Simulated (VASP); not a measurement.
# GaIr (Pm-3m) in VASP: further runs, part 3 of 3

VASP 6.6.1. The steps go on from the part before.

## Step 4: Single point, PBEsol (volume scaled by 0.98)

File INCAR:

```
PREC = Accurate ; ENCUT = 520
EDIFF = 1E-6 ; ISMEAR = -1
SIGMA = 0.05 ; LREAL = F
LASPH = T ; NELM = 100
ALGO = Normal ; ISIF = 2
LWAVE = F ; LCHARG = F
GGA = PS ; NBANDS = 18
```

File KPOINTS:

```
regular mesh
0
Gamma
  12 12 12
```

File POSCAR:

```
GaIr
1.0
    2.9838383187      0.0000000000      0.0000000000
    0.0000000000      2.9838383187      0.0000000000
    0.0000000000      0.0000000000      2.9838383187
Ga Ir
1 1
Direct
    0.0000000000      0.0000000000      0.0000000000
    0.5000000000      0.5000000000      0.5000000000
```

Potentials or basis: VASP PAW PBE potentials, release 64 (Ga_d, Ir).

Started as:

```console
$ cat potpaw_PBE.64/Ga_d/POTCAR potpaw_PBE.64/Ir/POTCAR > POTCAR
$ mpirun -np 1 vasp_std > vasp.out
```

OUTCAR:

```text
PREC = Accurate
   ENCUT = 520
   EDIFF = 1E-6
   ISMEAR = -1
   LREAL = F
   LASPH = T
   NELM = 100
   ISIF = 2
   GGA = PS

 ion  position               nearest neighbor table
   1  0.000  0.000  0.000-   2 2.58   2 2.58   2 2.58   2 2.58   2 2.58   2 2.58   2 2.58   2 2.58

   2  0.500  0.500  0.500-   1 2.58   1 2.58   1 2.58   1 2.58   1 2.58   1 2.58   1 2.58   1 2.58

  LATTYP: Found a simple cubic cell.
 ALAT       =     2.9838383187

  Lattice vectors:

 A1 = (   2.9838383187,   0.0000000000,   0.0000000000)
 A2 = (   0.0000000000,   2.9838383187,   0.0000000000)
 A3 = (   0.0000000000,   0.0000000000,   2.9838383187)

Analysis of symmetry for initial positions (statically):
=====================================================================
 Subroutine PRICEL returns:
 Original cell was already a primitive cell.

 Routine SETGRP: Setting up the symmetry group for a
 simple cubic supercell.

 Subroutine GETGRP returns: Found 48 space group operations
 (whereof 48 operations were pure point group operations)
 out of a pool of 48 trial point group operations.

The static configuration has the point symmetry O_h .

Analysis of symmetry for dynamics (positions and initial velocities):
=====================================================================
 Subroutine PRICEL returns:
 Original cell was already a primitive cell.

 Routine SETGRP: Setting up the symmetry group for a
 simple cubic supercell.

 Subroutine GETGRP returns: Found 48 space group operations
 (whereof 48 operations were pure point group operations)
 out of a pool of 48 trial point group operations.

The dynamic configuration has the point symmetry O_h .

 Subroutine INISYM returns: Found 48 space group operations
 (whereof 48 operations are pure point group operations),
 and found     1 'primitive' translations

----------------------------------------------------------------------------------------

                                     Primitive cell

  volume of cell :      26.5660

  direct lattice vectors                    reciprocal lattice vectors
     2.983838319  0.000000000  0.000000000     0.335138802  0.000000000  0.000000000
     0.000000000  2.983838319  0.000000000     0.000000000  0.335138802  0.000000000
     0.000000000  0.000000000  2.983838319     0.000000000  0.000000000  0.335138802

  length of vectors
     2.983838319  2.983838319  2.983838319     0.335138802  0.335138802  0.335138802

  position of ions in fractional coordinates (direct lattice)
     0.000000000  0.000000000  0.000000000
     0.500000000  0.500000000  0.500000000

  ion indices of the primitive-cell ions
   primitive index   ion index
                 1           1
                 2           2

----------------------------------------------------------------------------------------

 KPOINTS: regular mesh

Automatic generation of k-mesh.
 Grid dimensions read from file:
 generate k-points for:   12   12   12

 Generating k-lattice:

  Cartesian coordinates                     Fractional coordinates (reciprocal lattice)
     0.027928234  0.000000000  0.000000000     0.083333333  0.000000000  0.000000000
     0.000000000  0.027928234  0.000000000     0.000000000  0.083333333  0.000000000
     0.000000000  0.000000000  0.027928234     0.000000000  0.000000000  0.083333333

  Length of vectors
     0.027928234  0.027928234  0.027928234

  Shift w.r.t. Gamma in fractional coordinates (k-lattice)
     0.000000000  0.000000000  0.000000000

 Subroutine IBZKPT returns following result:
 ===========================================

 Found     84 irreducible k-points:

 Following reciprocal coordinates:
            Coordinates               Weight
  0.000000  0.000000  0.000000      1.000000
  0.083333  0.000000  0.000000      6.000000
  0.166667  0.000000  0.000000      6.000000
  0.250000  0.000000  0.000000      6.000000
  0.333333  0.000000  0.000000      6.000000
  0.416667  0.000000  0.000000      6.000000
[... 16 lines left out ...]
  0.333333  0.333333  0.000000     12.000000
  0.416667  0.333333  0.000000     24.000000
 [... further k-points ...]
   k-points           NKPTS =     84   k-points in BZ     NKDIM =     84   number of bands    NBANDS=     18
   number of dos      NEDOS =    301   number of ions     NIONS =      2
   total plane-waves  NPLWV =  13824
   dimension x,y,z NGX =    24 NGY =   24 NGZ =   24
   dimension x,y,z NGXF=    48 NGYF=   48 NGZF=   48
   ions per type =               1   1
   NGX,Y,Z   is equivalent  to a cutoff of  13.37, 13.37, 13.37 a.u.
   NGXF,Y,Z  is equivalent  to a cutoff of  26.74, 26.74, 26.74 a.u.
 SYSTEM =  unknown system
   PREC   = accura    normal or accurate (medium, high low for compatibility)
   ISTART =      0    job   : 0-new  1-cont  2-samecut
   ICHARG =      2    charge: 1-file 2-atom 10-const
   ISPIN  =      1    spin polarized calculation?
   LNONCOLLINEAR =      F non collinear calculations
   LSORBIT =      F    spin-orbit coupling
   LASPH  =      T    aspherical Exc in radial PAW
   ENCUT  =  520.0 eV  38.22 Ry    6.18 a.u.   5.55  5.55  5.55*2*pi/ulx,y,z
   NELM   =    100;   NELMIN=  2; NELMDL= -5     # of ELM steps
   EDIFF  = 0.1E-05   stopping-criterion for ELM
   LREAL  =      F    real-space projection
   EDIFFG = 0.1E-04   stopping-criterion for IOM
   NSW    =      0    number of steps for IOM
   IBRION =     -1    ionic relax: 0-MD 1-quasi-New 2-CG
   NFREE  =      0    steps in history (QN), initial steepest desc. (CG)
   ISIF   =      2    stress and relaxation
   ISYM   =      2    0-nonsym 1-usesym 2-fastsym
   POTIM  = 0.5000    time-step for ionic-motion
   TEBEG  =    0.0;   TEEND  =   0.0 temperature during run
   PSTRESS=    0.0 pullay stress
   NELECT =      22.0000    total number of electrons
   NUPDOWN=      -1.0000    fix difference up-down
   EMIN   =  10.00;   EMAX   =-10.00  energy-range for DOS
   EFERMI =   0.00;   METHOD = LEGACY
   ISMEAR =    -1;   SIGMA  =   0.05  broadening in eV -4-tet -1-fermi 0-gaus
   EFERMI_NEDOS =   21; number of points for ismear=-14 and -15
   IALGO  =     38    algorithm
   IMIX   =      4    mixing-type and parameters
     AMIX     =   0.40;   BMIX     =  1.00
     AMIX_MAG =   1.60;   BMIX_MAG =  1.00
  volume/ion in A,a.u.               =      13.28        89.64
  Fermi-wavevector in a.u.,A,eV,Ry     =   1.537354  2.905177 32.156773  2.363456
  Thomas-Fermi vector in A             =   2.643874
   LORBIT       =      0    0 simple, 1 ext, 2 COOP (PROOUT), +10 PAW based schemes
   GGA     = PS    functional components
   LHFCALC =     F    Hartree Fock is set to
   AEXX    =    0.0000 exact exchange contribution
   IVDW    =     0    specifies the selected vdW correction
   LEPSILON=     F    determine dielectric tensor
   LRPA    =     F    only Hartree local field effects (RPA)
 non-spin polarized calculation
  energy-cutoff  :      520.00
  volume of cell :       26.57
 maximum number of plane-waves:       739
 NGX is ok and might be reduce to    24
   NGX = 11   NGY = 11   NGZ = 11

 number of electron      21.9999992 magnetization

 Free energy of the ion-electron system (eV)
  ---------------------------------------------------
  ext. energy  EPLUGINS =         0.00000000
  ---------------------------------------------------
  free energy    TOTEN  =       -13.95981156 eV

  energy without entropy =      -13.95479694  energy(sigma->0) =      -13.95730425

 E-fermi :  10.3957     XC(G=0): -13.7765

 val. band max:       10.3856205328   @ k =   0.5000   0.4167   0.3333
 cond. band min:      10.4350261750   @ k =   0.4167   0.4167   0.0000
 fundamental gap:      0.0494056422
 Fermi energy:        10.3956536232

 k-point     1 :       0.0000    0.0000    0.0000
  band No.  band energies     occupation
      1      -5.3255      2.00000
      2      -5.3255      2.00000
      3      -5.0371      2.00000
      4      -5.0371      2.00000
      5      -5.0371      2.00000
      6      -2.9678      2.00000
[... 10 lines left out ...]
     17      23.1211      0.00000
     18      28.5967      0.00000
[... 463 lines left out ...]
 k-point    24 :       0.4167    0.3333    0.0000
  band No.  band energies     occupation
      1      -5.2728      2.00000
      2      -5.1973      2.00000
      3      -5.1385      2.00000
      4      -5.1126      2.00000
      5      -4.9401      2.00000
      6       1.3726      2.00000
[... 10 lines left out ...]
     17      24.4508      0.00000
     18      26.1539      0.00000

 [... further k-points ...]

------------------------ aborting loop because EDIFF is reached ----------------------------------------

  FORCE on cell =-STRESS in cart. coord.  units (eV):
  Direction    XX          YY          ZZ          XY          YZ          ZX
  --------------------------------------------------------------------------------------
  -------------------------------------------------------------------------------------
  Total        1.7037554      1.7037554      1.7037554      0.0000000      0.0000000      0.0000000
  in kB      102.7523984    102.7523984    102.7523984      0.0000000      0.0000000      0.0000000
  external PRESSURE =     102.7523984 kB  Pullay stress =       0.0000000 kB

 VOLUME and BASIS-vectors are now :
 -----------------------------------------------------------------------------
  energy-cutoff  :      520.00
  volume of cell :       26.57
      direct lattice vectors                 reciprocal lattice vectors
     2.983838319  0.000000000  0.000000000     0.335138802  0.000000000  0.000000000
     0.000000000  2.983838319  0.000000000     0.000000000  0.335138802  0.000000000
     0.000000000  0.000000000  2.983838319     0.000000000  0.000000000  0.335138802

 POSITION                                       TOTAL-FORCE (eV/Angst)
 -----------------------------------------------------------------------------------
      0.00000      0.00000      0.00000         0.000000      0.000000      0.000000
      1.49192      1.49192      1.49192         0.000000      0.000000      0.000000
 -----------------------------------------------------------------------------------
    total drift:                                0.000000      0.000000     -0.000000

  FREE ENERGIE OF THE ION-ELECTRON SYSTEM (eV)
  ---------------------------------------------------
  free  energy   TOTEN  =       -13.9598115627 eV

  energy  without entropy=      -13.9547969379  energy(sigma->0) =      -13.95730425
```

Run time: 19 s. Hardware: 1 thread of Intel Xeon 6975P-C, shared host; peak memory 0.17 GiB.

Results:

- Free energy: -13.9598 eV
- Pressure: 10.3 GPa
- Band gap on the k mesh: zero (band 11 reaches 10.91 eV, above the bottom of band 12 at 10.17 eV)

Caveat: the PAW data sets were made with another functional, which shifts forces and pressure a little; spin-orbit coupling is left out, which moves the levels of the heavy elements.

## Step 5: Overview

| cell | gap on the mesh (eV) | pressure (GPa) |
| --- | --- | --- |
| a = 2.943 Å, 2 atoms | none | 23.8 |
| a = 2.963 Å, 2 atoms | none | 16.6 |
| a = 2.984 Å, 2 atoms | none | 10.3 |

Alike in all rows: task single point; level PBEsol; potentials or basis VASP PAW PBE potentials, release 64 (Ga_d, Ir); no spin polarisation; k mesh 12 × 12 × 12; cutoff (eV) 520; smearing fermi-dirac 0.05 eV.

Caveats: the PAW data sets were made with another functional, which shifts forces and pressure a little; spin-orbit coupling is left out, which moves the levels of the heavy elements.

Absolute energies hang on the potentials; compare differences alone.
